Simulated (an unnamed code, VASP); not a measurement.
# CsI in two plane-wave programs

Aim: how closely do two programs agree when they are given the same cell, functional and k mesh?

Main program and level: unnamed code; plane waves, with VASP 6.6.1 beside it; single point at PBEsol.

### 1. Starting point

The cell holds 6 atoms: 3 Cs and 3 I. Cell: a = 5.491 Å, b = 5.525 Å, c = 22.833 Å, α = 90.0°, β = 90.0°, γ = 90.0°. It derives from CsI. The (0 1 0) slab of CsI, cut from the database cell (so at first; earlier steps may have moved the atoms). Vacuum lies along c.

### 2. The unnamed code: single point, PBEsol

The unnamed code runs on its default PAW (the set named soft_2) files.

With cell and atoms fixed, the geometry can't cause a difference; cores, projectors, grids and the points listed under the comparison can.

Input file input.yaml:

```yaml
crystal:
  lattice:
    - [5.49136864, 0.0, 0.0]
    - [0.0, 5.52541989, 0.0]
    - [0.0, 0.0, 22.83305334]
  atoms:
    - { symbol: Cs, position: [0.75818413, 0.0, 0.32847118] }
    - { symbol: Cs, position: [0.2553752031, 0.5, 0.4942813991] }
    - { symbol: Cs, position: [0.7533844475, 0.0, 0.6577673493] }
    - { symbol: I, position: [0.26234625, 0.5, 0.32847118] }
    - { symbol: I, position: [0.7541087999, 0.0, 0.4928287849] }
    - { symbol: I, position: [0.2530857715, 0.5, 0.6600514211] }
hamiltonian:
  xc: pbesol
  pseudopotentials: { kind: paw }
kpoints:
  mp_grid: { grid: [5, 5, 1] }
scf:
  occupations: { method: gaussian, width: 0.05 }
  n_extra_bands: 5
efield:
  axis: 3
  dipole_correction: true
  ramp_width: 0.04
output:
  forces: true
  eigenvalues: true
```

Launch:

```sh
$ dft run input.yaml --threads 4 --pin off --max-ram 9216MiB --backend cpu --events-out ev --progress --plain --runs-dir out
```

Numbers of over 12 decimals in the logs are rounded to 6 here.

The program printed:

```text
scf.n_extra_bands = 5 over 39 filled bands (N_el = 78.0): the run solves 44 bands
Engine: dft, aarch64-unknown-linux-gnu
Pseudopotentials: kind: paw
Pseudopotential: Cs, paw, valence charge 9, recommended cutoff 420 eV (normal), Cs.paw
Pseudopotential: I, paw, valence charge 17, recommended cutoff 420 eV (normal), I.paw
Functional definition: PBEsol
  exchange = pbesol_x
  correlation = pbesol_c
Crystal: 6 atoms, lattice volume = 692.803 Å³
Basis set: ecut = 420 eV, 13517 PW (Γ), exchange–correlation on 80×80×320 points (8 copies of the dense FFT grid, shifted against one another)
Bands: 44, of which v1, the nominal top of the filled ones, is band 39 counted from 1 (38 counted from 0)
Symmetry: 2 space group operations
Space group: Pm (ITA 6), of the structure as read, at distance tolerance 8.8e-5 Å
k-points: 9 of 25 (time reversal used)
Non-local potential: Cs, projectors of the file, l = 0: 3, l = 1: 2, l = 2: 2, l = 3: 2
Non-local potential: I, projectors of the file, l = 0: 2, l = 1: 2, l = 2: 2, l = 3: 2
PAW form: soft (Blöchl's): semilocal exchange-correlation on the pseudo side does not see the compensation charge
PAW frozen core: Cs, regenerated for the run's functional, and the local potential with it (the file was generated under x = pbe(κ = 0.804, μ = 0.219515), c = pbe(β = 0.066725))
PAW frozen core: I, regenerated for the run's functional, and the local potential with it (the file was generated under x = pbe(κ = 0.804, μ = 0.219515), c = pbe(β = 0.066725))
PAW one-centre angular grid: Cs, 194 points (default); XC on 64 Gauss nodes
PAW one-centre angular grid: I, 590 points (default); XC on 64 Gauss nodes
Initial density: superposition of atomic densities (neutral atoms: chi_scale 0, normalization atom), corrected by the library's trained network
Initial wavefunctions: pseudopotential atomic-orbital guess
Functional: x = pbesol(κ = 0.804, μ = 0.123457), c = pbesol(β = 0.046)
SCF iter   1: F=—  HF=-39063.180222 eV  |F-HF|=—  |Δ(HF+E_count)|=         —  Δρ=1.04e-3  dr2=3.89e-2  ethr=1.77e-3  p=-0.014 e·Å  D=-3.72e-3 V/Å  ΔV_dip=0.08 eV  dr2_dipole=3.34e-5  V_vac-E_F(+/−)=3.67/3.59 eV  ⟨swp⟩=12.3  Hψ=1959  notcnv=0
efield: sawtooth ramp at fractional position 0.9743 (placed from the atoms, in the widest stretch of the axis that holds none; the zero of the levels goes with the place), width 0.0400; the density the first Hamiltonian is built on has a dipole p = -0.014 e·Å; the dipole correction subtracts the counter field D = -3.72e-3 V/Å, which shifts the + side's vacuum level by +0.08 eV against the − side's; the planar-averaged density in the ramp window peaks in size at 1.0e-5 e/Å³
preconditioner: auto → Resta (q_TF=auto, 1.896 Å⁻¹)  ε∞=1.9  [insulator: Δε(μ)=3.817 eV  Ē_g=9.830 eV  σ=0.050 eV  W_gap=1.00  n_scr=84 (ndim 8)  ℏωp=9.1 eV  f_vac=0.522  D(μ)=0.00/eV (n_scr^D=0)  ε∞_Penn≈1.9  vacuum switching on, ρ_ref=7.0e-3 e/Å³]
SCF iter   2: F=—  HF=-39063.169258 eV  |F-HF|=—  |Δ(HF+E_count)|=   1.10e-2  Δρ=6.37e-4  dr2=3.85e-3  ethr=4.99e-5  p=-0.009 e·Å  D=-2.45e-3 V/Å  ΔV_dip=0.06 eV  dr2_dipole=9.05e-7  V_vac-E_F(+/−)=3.56/3.51 eV  ⟨swp⟩=4.0  Hψ=747  notcnv=0  defer=9
SCF iter   3: F=—  HF=-39063.169810 eV  |F-HF|=—  |Δ(HF+E_count)|=   5.51e-4  Δρ=2.49e-4  dr2=6.22e-4  ethr=4.94e-6  p=-0.008 e·Å  D=-2.18e-3 V/Å  ΔV_dip=0.05 eV  dr2_dipole=1.95e-7  V_vac-E_F(+/−)=3.55/3.50 eV  ⟨swp⟩=2.1  Hψ=716  notcnv=0  defer=9
SCF iter   4: F=—  HF=-39063.170174 eV  |F-HF|=—  |Δ(HF+E_count)|=   3.65e-4  Δρ=6.21e-5  dr2=4.55e-5  ethr=7.97e-7  p=-0.008 e·Å  D=-2.00e-3 V/Å  ΔV_dip=0.05 eV  dr2_dipole=5.95e-9  V_vac-E_F(+/−)=3.53/3.49 eV  ⟨swp⟩=2.7  Hψ=666  notcnv=0  defer=9
SCF iter   5: F=—  HF=-39063.170149 eV  |F-HF|=—  |Δ(HF+E_count)|=   2.56e-5  Δρ=1.45e-5  dr2=1.76e-6  ethr=5.84e-8  p=-0.008 e·Å  D=-2.00e-3 V/Å  ΔV_dip=0.05 eV  dr2_dipole=3.30e-10  V_vac-E_F(+/−)=3.53/3.49 eV  ⟨swp⟩=2.1  Hψ=621  notcnv=0  defer=9
SCF iter   6: F=—  HF=-39063.170152 eV  |F-HF|=—  |Δ(HF+E_count)|=   3.90e-6  Δρ=3.78e-6  dr2=1.44e-7  ethr=2.26e-9  p=-0.008 e·Å  D=-1.99e-3 V/Å  ΔV_dip=0.05 eV  dr2_dipole=1.77e-9  V_vac-E_F(+/−)=3.53/3.49 eV  ⟨swp⟩=2.0  Hψ=702  notcnv=0  defer=9
SCF iter   7: F=-39063.170153 eV  HF=-39063.170153 eV  |F-HF|=1.11e-8  |Δ(HF+E_count)|=   2.52e-7  Δρ=1.38e-6  dr2=3.00e-8  ethr=1.28e-10  p=-0.008 e·Å  D=-2.01e-3 V/Å  ΔV_dip=0.05 eV  dr2_dipole=1.76e-9  V_vac-E_F(+/−)=3.54/3.49 eV  ⟨swp⟩=17.4  Hψ=2372  notcnv=0
SCF 1 converged in 7 iterations: F = -39063.170153 eV  dr2 = 3.00e-8
  greatest PAW one-centre occupation: 0.999 electrons in one spin orbital (limit 2), on the I atom at site 4 (counted from 0), in its partial waves of l = 2
SCF converged after 7 iterations
Free energy (F): -39063.170153 eV
Harris-Foulkes:  -39063.170153 eV  (|F-HF|=1.11e-8)
Internal energy: -39063.170153 eV  (E = F + TS)
E sigma→0 (E₀):  -39063.170153 eV
Fermi energy:    0.212804 eV
Dipole field:    D = -0.001980 V/Å  (p = -0.007583 e·Å, saw-weighted, corrected)
Work function:   Φ+ = 3.5349 eV   Φ− = 3.4897 eV
Levels:          The Fermi level and band energies are counted from a zero that moves with the ramp; work functions are not
--- Per-component energies (eV) ---
  E_band       = -1721.767753
  E_kinetic    = 994.664212
  E_local      = -27257.622357  (includes V_loc(G=0)·N_el)
  E_nonlocal   = -171.169252
  E_hartree    = 13398.270378
  E_xc         = -899.589006
  E_vxc        = -763.599150  (∫ρ·V_xc dr)
  E_paw        = -29162.647796  (= ΣΔE_a)
  E_vpaw       = -1320.580185  (= ΣTr[D̂ρ^β])
  E_aug_tail   = 0.000035  (compensation charges beyond the density's cutoff)
  E_efield     = 0.000008  (sawtooth field / dipole correction)
  E_vefield    = -0.002008  (∫n·V_field dr)
  E_ewald      = 4033.254720
  E_core_change = 1.668906  (= ΣΔE_core)
  E_smearing   = -0.000000  (= −TS)
  E_closure    = -0.000000  (closes the sum)
  Σ components = -39063.170153   (vs F -39063.170153, Δ=0.00e0)
--- Forces (eV/Å), atoms counted from 1 ---
  atom   1  Cs     0.01184605     0.00000000     0.01471436
  atom   2  Cs    -0.00374229     0.00000000    -0.01509869
  atom   3  Cs    -0.00026712     0.00000000    -0.00317924
  atom   4  I     -0.01480415     0.00000000    -0.01666640
  atom   5  I      0.00555556     0.00000000     0.01873172
  atom   6  I      0.00141228     0.00000000     0.00148435
  max |Σ_I F_I| component: 1.39e-5 eV/Å
--- Band table (eV; the first three rows and the last of 9) ---
  k-point 0: bands = [... 35 lower, -1.7665, -1.7569, -1.7394, -1.7302, 2.1558, 2.6538, 2.6884, 3.0759, ... 1 higher]
  k-point 1: bands = [... 35 lower, -1.9475, -1.8552, -1.8314, -1.7886, 2.6062, 3.0027, 3.0863, 3.4468, ... 1 higher]
  k-point 2: bands = [... 35 lower, -2.0041, -1.9838, -1.9702, -1.8067, 3.4308, 3.6129, 3.8965, 3.9367, ... 1 higher]
  k-point 8: bands = [... 35 lower, -1.9382, -1.9161, -1.8665, -1.7473, 2.9617, 3.0797, 3.8144, 3.8385, ... 1 higher]
```

It took 10 s on 4 threads of Arm Neoverse V1, shared host; peak memory 1.1 GiB; 39 s of CPU time.

### 3. VASP: single point, PBEsol

The same cell, functional, mesh and smearing now go to VASP, with its own data sets and cutoff.

Lines of VASP's logs that name or quote its potential files are left out.

Input file INCAR:

```
SYSTEM = CsI
PREC = Normal
ENCUT = 300
EDIFF = 1E-06
NELM = 120
ISMEAR = 0
SIGMA = 0.05
LREAL = .FALSE.
ALGO = Fast
GGA = PS
NBANDS = 40
LORBIT = 11
LWAVE = .FALSE.
LCHARG = .TRUE.
IDIPOL = 3
LDIPOL = .TRUE.
DIPOL = 0.5 0.5 0.494
LVHAR = .TRUE.
LVACPOTAV = .TRUE.
LELF = .TRUE.
NEDOS = 1500
```

Input file POSCAR:

```
CsI
1.0
    5.4913686400      0.0000000000      0.0000000000
    0.0000000000      5.5254198900      0.0000000000
    0.0000000000      0.0000000000     22.8330533400
Cs I
3 3
Direct
    0.7581841300      0.0000000000      0.3284711800
    0.2553752031      0.5000000000      0.4942813991
    0.7533844475      0.0000000000      0.6577673493
    0.2623462500      0.5000000000      0.3284711800
    0.7541087999      0.0000000000      0.4928287849
    0.2530857715      0.5000000000      0.6600514211
```

Input file KPOINTS:

```
Automatic mesh
0
Gamma
5 5 1
0 0 0
```

The projector-augmented-wave data sets are Cs_sv and I (PBE family, release 64).

Launch:

```sh
$ mpirun -np 2 vasp_std
```

The program printed:

```text
[banner, memory and clock lines left out]
running    2 mpi-ranks, on    1 nodes
 distrk:  each k-point on    2 cores,    1 groups
 distr:  one band on    1 cores,    2 groups

 POSCAR found type information on POSCAR CsI
 POSCAR found :  2 types and       6 ions
|                                                                             |
|               ----> ADVICE to this user running VASP <----                  |
|                                                                             |
|     You enforced a specific xc type in the INCAR file but a different       |
|     [... a line on the potential file left out ...]
|     I HOPE YOU KNOW WHAT YOU ARE DOING!                                     |
|                                                                             |

 LDA part: xc-table for (Slater+PW92), standard interpolation
 POSCAR, INCAR and KPOINTS ok, starting setup
 FFT: planning ... GRIDC
 FFT: planning ... GRID_SOFT
 FFT: planning ... GRID
 WAVECAR not read
 entering main loop
       N       E                     dE             d eps       ncg     rms          rms(c)
DAV:   1     0.326712830091E+03    0.32671E+03   -0.11448E+04   720   0.560E+02
DAV:   2     0.325944945748E+02   -0.29412E+03   -0.28257E+03  1080   0.146E+02
DAV:   3    -0.160552089440E+02   -0.48650E+02   -0.48479E+02   896   0.639E+01
DAV:   4    -0.176671995748E+02   -0.16120E+01   -0.16112E+01  1000   0.146E+01
DAV:   5    -0.176856393706E+02   -0.18440E-01   -0.18438E-01   928   0.161E+00    0.262E+00
RMM:   6    -0.171144892545E+02    0.57115E+00   -0.61965E-01   896   0.157E+00    0.156E+00
RMM:   7    -0.169686498011E+02    0.14584E+00   -0.77886E-01   993   0.165E+00    0.116E+00
RMM:   8    -0.169842495163E+02   -0.15600E-01   -0.55557E-02   987   0.655E-01    0.238E-01
RMM:   9    -0.169785407930E+02    0.57087E-02   -0.36372E-02   995   0.426E-01    0.192E-01
RMM:  10    -0.169833927792E+02   -0.48520E-02   -0.13919E-02   999   0.261E-01    0.203E-01
RMM:  11    -0.169837646291E+02   -0.37185E-03   -0.55555E-03  1001   0.173E-01    0.159E-01
RMM:  12    -0.169846743272E+02   -0.90970E-03   -0.16814E-03   997   0.103E-01    0.251E-02
RMM:  13    -0.169848800706E+02   -0.20574E-03   -0.65259E-04  1002   0.595E-02    0.406E-02
RMM:  14    -0.169859102249E+02   -0.10302E-02   -0.37691E-04   985   0.482E-02    0.141E-02
RMM:  15    -0.169861799844E+02   -0.26976E-03   -0.75494E-05   951   0.200E-02    0.977E-03
RMM:  16    -0.169867119692E+02   -0.53198E-03   -0.68212E-05   988   0.216E-02    0.524E-03
RMM:  17    -0.169868550271E+02   -0.14306E-03   -0.24957E-05   904   0.101E-02    0.537E-03
RMM:  18    -0.169869089943E+02   -0.53967E-04   -0.81172E-06   902   0.607E-03    0.305E-03
RMM:  19    -0.169869678569E+02   -0.58863E-04   -0.66471E-06   844   0.479E-03    0.669E-04
RMM:  20    -0.169869772509E+02   -0.93940E-05   -0.27278E-06   766   0.256E-03    0.172E-03
RMM:  21    -0.169869795476E+02   -0.22967E-05   -0.84045E-07   753   0.164E-03    0.232E-04
RMM:  22    -0.169869797941E+02   -0.24650E-06   -0.15752E-07   611   0.892E-04
|                                                                             |
|           W    W    AA    RRRRR   N    N  II  N    N   GGGG   !!!           |
|           W    W   A  A   R    R  NN   N  II  NN   N  G    G  !!!           |
|           W    W  A    A  R    R  N N  N  II  N N  N  G       !!!           |
|           W WW W  AAAAAA  RRRRR   N  N N  II  N  N N  G  GGG   !            |
|           WW  WW  A    A  R   R   N   NN  II  N   NN  G    G                |
|           W    W  A    A  R    R  N    N  II  N    N   GGGG   !!!           |
|                                                                             |
|     Did not find any points to average over, which means that no vacuum     |
|     field-free region was found. Please increase the size of  your cell     |
|     in the dimension of the dipole correction to obtain accurate            |
|     workfunction values.                                                    |
|                                                                             |

   1 F= -.16986980E+02 E0= -.16986980E+02  d E =-.179616E-10
```

From OUTCAR (step 3):

```text
ion  position               nearest neighbor table
   1  0.758  0.000  0.328-
   2  0.255  0.500  0.494-
   3  0.753  0.000  0.658-
   4  0.262  0.500  0.328-
   5  0.754  0.000  0.493-
   6  0.253  0.500  0.660-

  LATTYP: Found a simple orthorhombic cell.
 ALAT       =     5.4913686400
 B/A-ratio  =     1.0062008676
 C/A-ratio  =     4.1579895354

 Subroutine GETGRP returns: Found  2 space group operations
 (whereof  2 operations were pure point group operations)

The static configuration has the point symmetry C_1h.

 Found      9 irreducible k-points:

   k-points           NKPTS =      9   k-points in BZ     NKDIM =      9   number of bands    NBANDS=     40

   dimension x,y,z NGX =    24 NGY =   24 NGZ =   98
   dimension x,y,z NGXF=    48 NGYF=   48 NGZF=  196

   ENCUT  =  300.0 eV  22.05 Ry    4.70 a.u.   7.76  7.80 32.25*2*pi/ulx,y,z

   NELECT =      48.0000    total number of electrons

 k-points in reciprocal lattice and weights: Automatic mesh
   0.00000000  0.00000000  0.00000000       0.040
   0.20000000  0.00000000  0.00000000       0.080
   0.40000000  0.00000000  0.00000000       0.080
   0.00000000  0.20000000  0.00000000       0.080
   0.20000000  0.20000000  0.00000000       0.160
   0.40000000  0.20000000  0.00000000       0.160
   0.00000000  0.40000000  0.00000000       0.080
   0.20000000  0.40000000  0.00000000       0.160
   0.40000000  0.40000000  0.00000000       0.160

 dipolmoment           0.000000      0.000000      0.007784 electrons x Angstroem

 average (electrostatic) potential at core
       1 -52.6536       2 -52.3692       3 -52.6696       4 -96.3329       5 -96.5381
       6 -96.3487

 E-fermi :  -2.8185

 k-point     1 :       0.0000    0.0000    0.0000
  band No.  band energies     occupation
    ...
     20      -3.0883      2.00000
     21      -3.0689      2.00000
     22      -3.0593      2.00000
     23      -3.0413      2.00000
     24      -3.0320      2.00000
     25       0.8447      0.00000
     26       1.3448      0.00000
     27       1.3714      0.00000
     28       1.7616      0.00000
     29       1.9131      0.00000
    ...

 k-point     2 :       0.2000    0.0000    0.0000
  band No.  band energies     occupation
    ...
     20      -3.2614      2.00000
     21      -3.2482      2.00000
     22      -3.1716      2.00000
     23      -3.1472      2.00000
     24      -3.0923      2.00000
     25       1.2989      0.00000
     26       1.6935      0.00000
     27       1.7806      0.00000
     28       2.1489      0.00000
     29       2.1993      0.00000
    ...

 k-point     3 :       0.4000    0.0000    0.0000
  band No.  band energies     occupation
    ...
     20      -3.3979      2.00000
     21      -3.3267      2.00000
     22      -3.3057      2.00000
     23      -3.2773      2.00000
     24      -3.1100      2.00000
     25       2.1313      0.00000
     26       2.3113      0.00000
     27       2.6017      0.00000
     28       2.6309      0.00000
     29       2.7802      0.00000
    ...

  Total       -1.5490295     -1.6330803     -0.0113949      0.0000000      0.0000000      0.0159320
  in kB       -3.5822871     -3.7766630     -0.0263520      0.0000000      0.0000000      0.0368443
  external PRESSURE =      -2.4617674 kB  Pullay stress =       0.0000000 kB

  energy-cutoff  :      300.00
  volume of cell :      692.80
      direct lattice vectors                 reciprocal lattice vectors
     5.491368640  0.000000000  0.000000000     0.182103965  0.000000000  0.000000000
     0.000000000  5.525419890  0.000000000     0.000000000  0.180981721  0.000000000
     0.000000000  0.000000000 22.833053340     0.000000000  0.000000000  0.043796157

 POSITION                                       TOTAL-FORCE (eV/Angst)
 -----------------------------------------------------------------------------------
      4.16347      0.00000      7.50000         0.012325      0.000000      0.008654
      1.40236      2.76271     11.28595        -0.005666      0.000000     -0.013617
      4.13711      0.00000     15.01884        -0.001958      0.000000      0.001978
      1.44064      2.76271      7.50000        -0.014646      0.000000     -0.020319
      4.14109      0.00000     11.25279         0.007142      0.000000      0.017752
      1.38979      2.76271     15.07099         0.002804      0.000000      0.005553
 -----------------------------------------------------------------------------------
    total drift:                               -0.005350      0.000000      0.003593

  FREE ENERGIE OF THE ION-ELECTRON SYSTEM (eV)
  ---------------------------------------------------
  free  energy   TOTEN  =       -16.9869797941 eV

  energy  without entropy=      -16.9869797941  energy(sigma->0) =      -16.98697979

 vacuum level on the upper side and lower side of the slab         2.439         2.393

 total charge
# of ion       s       p       d       tot
------------------------------------------
    1        1.854   4.701   0.025   6.580
    2        1.855   4.701   0.028   6.584
    3        1.854   4.701   0.025   6.580
    4        1.493   2.824   0.001   4.317
    5        1.493   2.830   0.001   4.324
    6        1.493   2.824   0.001   4.318
--------------------------------------------------
tot         10.041  22.581   0.081  32.703

[... 3 further parts left out ...]
```

### 4. Differences

Known differences besides the potentials themselves: the data sets hold 78 valence electrons in the unnamed code (default PAW (the set named soft_2) files) and 48 in VASP; the cutoff is 420 eV in the unnamed code and 300 eV in VASP (PREC = Normal); the unnamed code makes its cores anew for this functional, VASP keeps those of its PBE data sets; VASP leaves aspherical gradient terms in its spheres out (LASPH is not set), the unnamed code keeps them. Total energies have different zeros and are not compared.

Compared:

| quantity | unnamed code | VASP | difference |
| --- | --- | --- | --- |
| gap on the k mesh (eV) | 3.886 | 3.877 | +0.009 |

At this near-relaxed geometry the largest component of a force difference is 6 meV/Å. A gap on the mesh is an upper bound, since the band edges may lie between its points.

### 5. Outcome

| Quantity | Value |
| --- | --- |
| difference in gap on the k mesh (single point, PBEsol) | 0.0093 eV |

What this shows: The difference in gap on the k mesh is 0.0093 eV (single point, PBEsol), within the 0.08 eV picked in this series as the mark of a large difference. How closely two codes agree says nothing of how well the functional describes the real material.

[Lines on the potential files, build, host, timing and source positions are cut from VASP's logs without a mark.]

[Logs are printed without paths, hosts, clocks, repeated set-up lines and the standing remarks that a program may print on its own settings, such as how far it seeks lower states.]

[Hosts, paths, dates, database ids (printed as entryN), source tags and the programs' standing remarks are cut or masked in the printed files.]
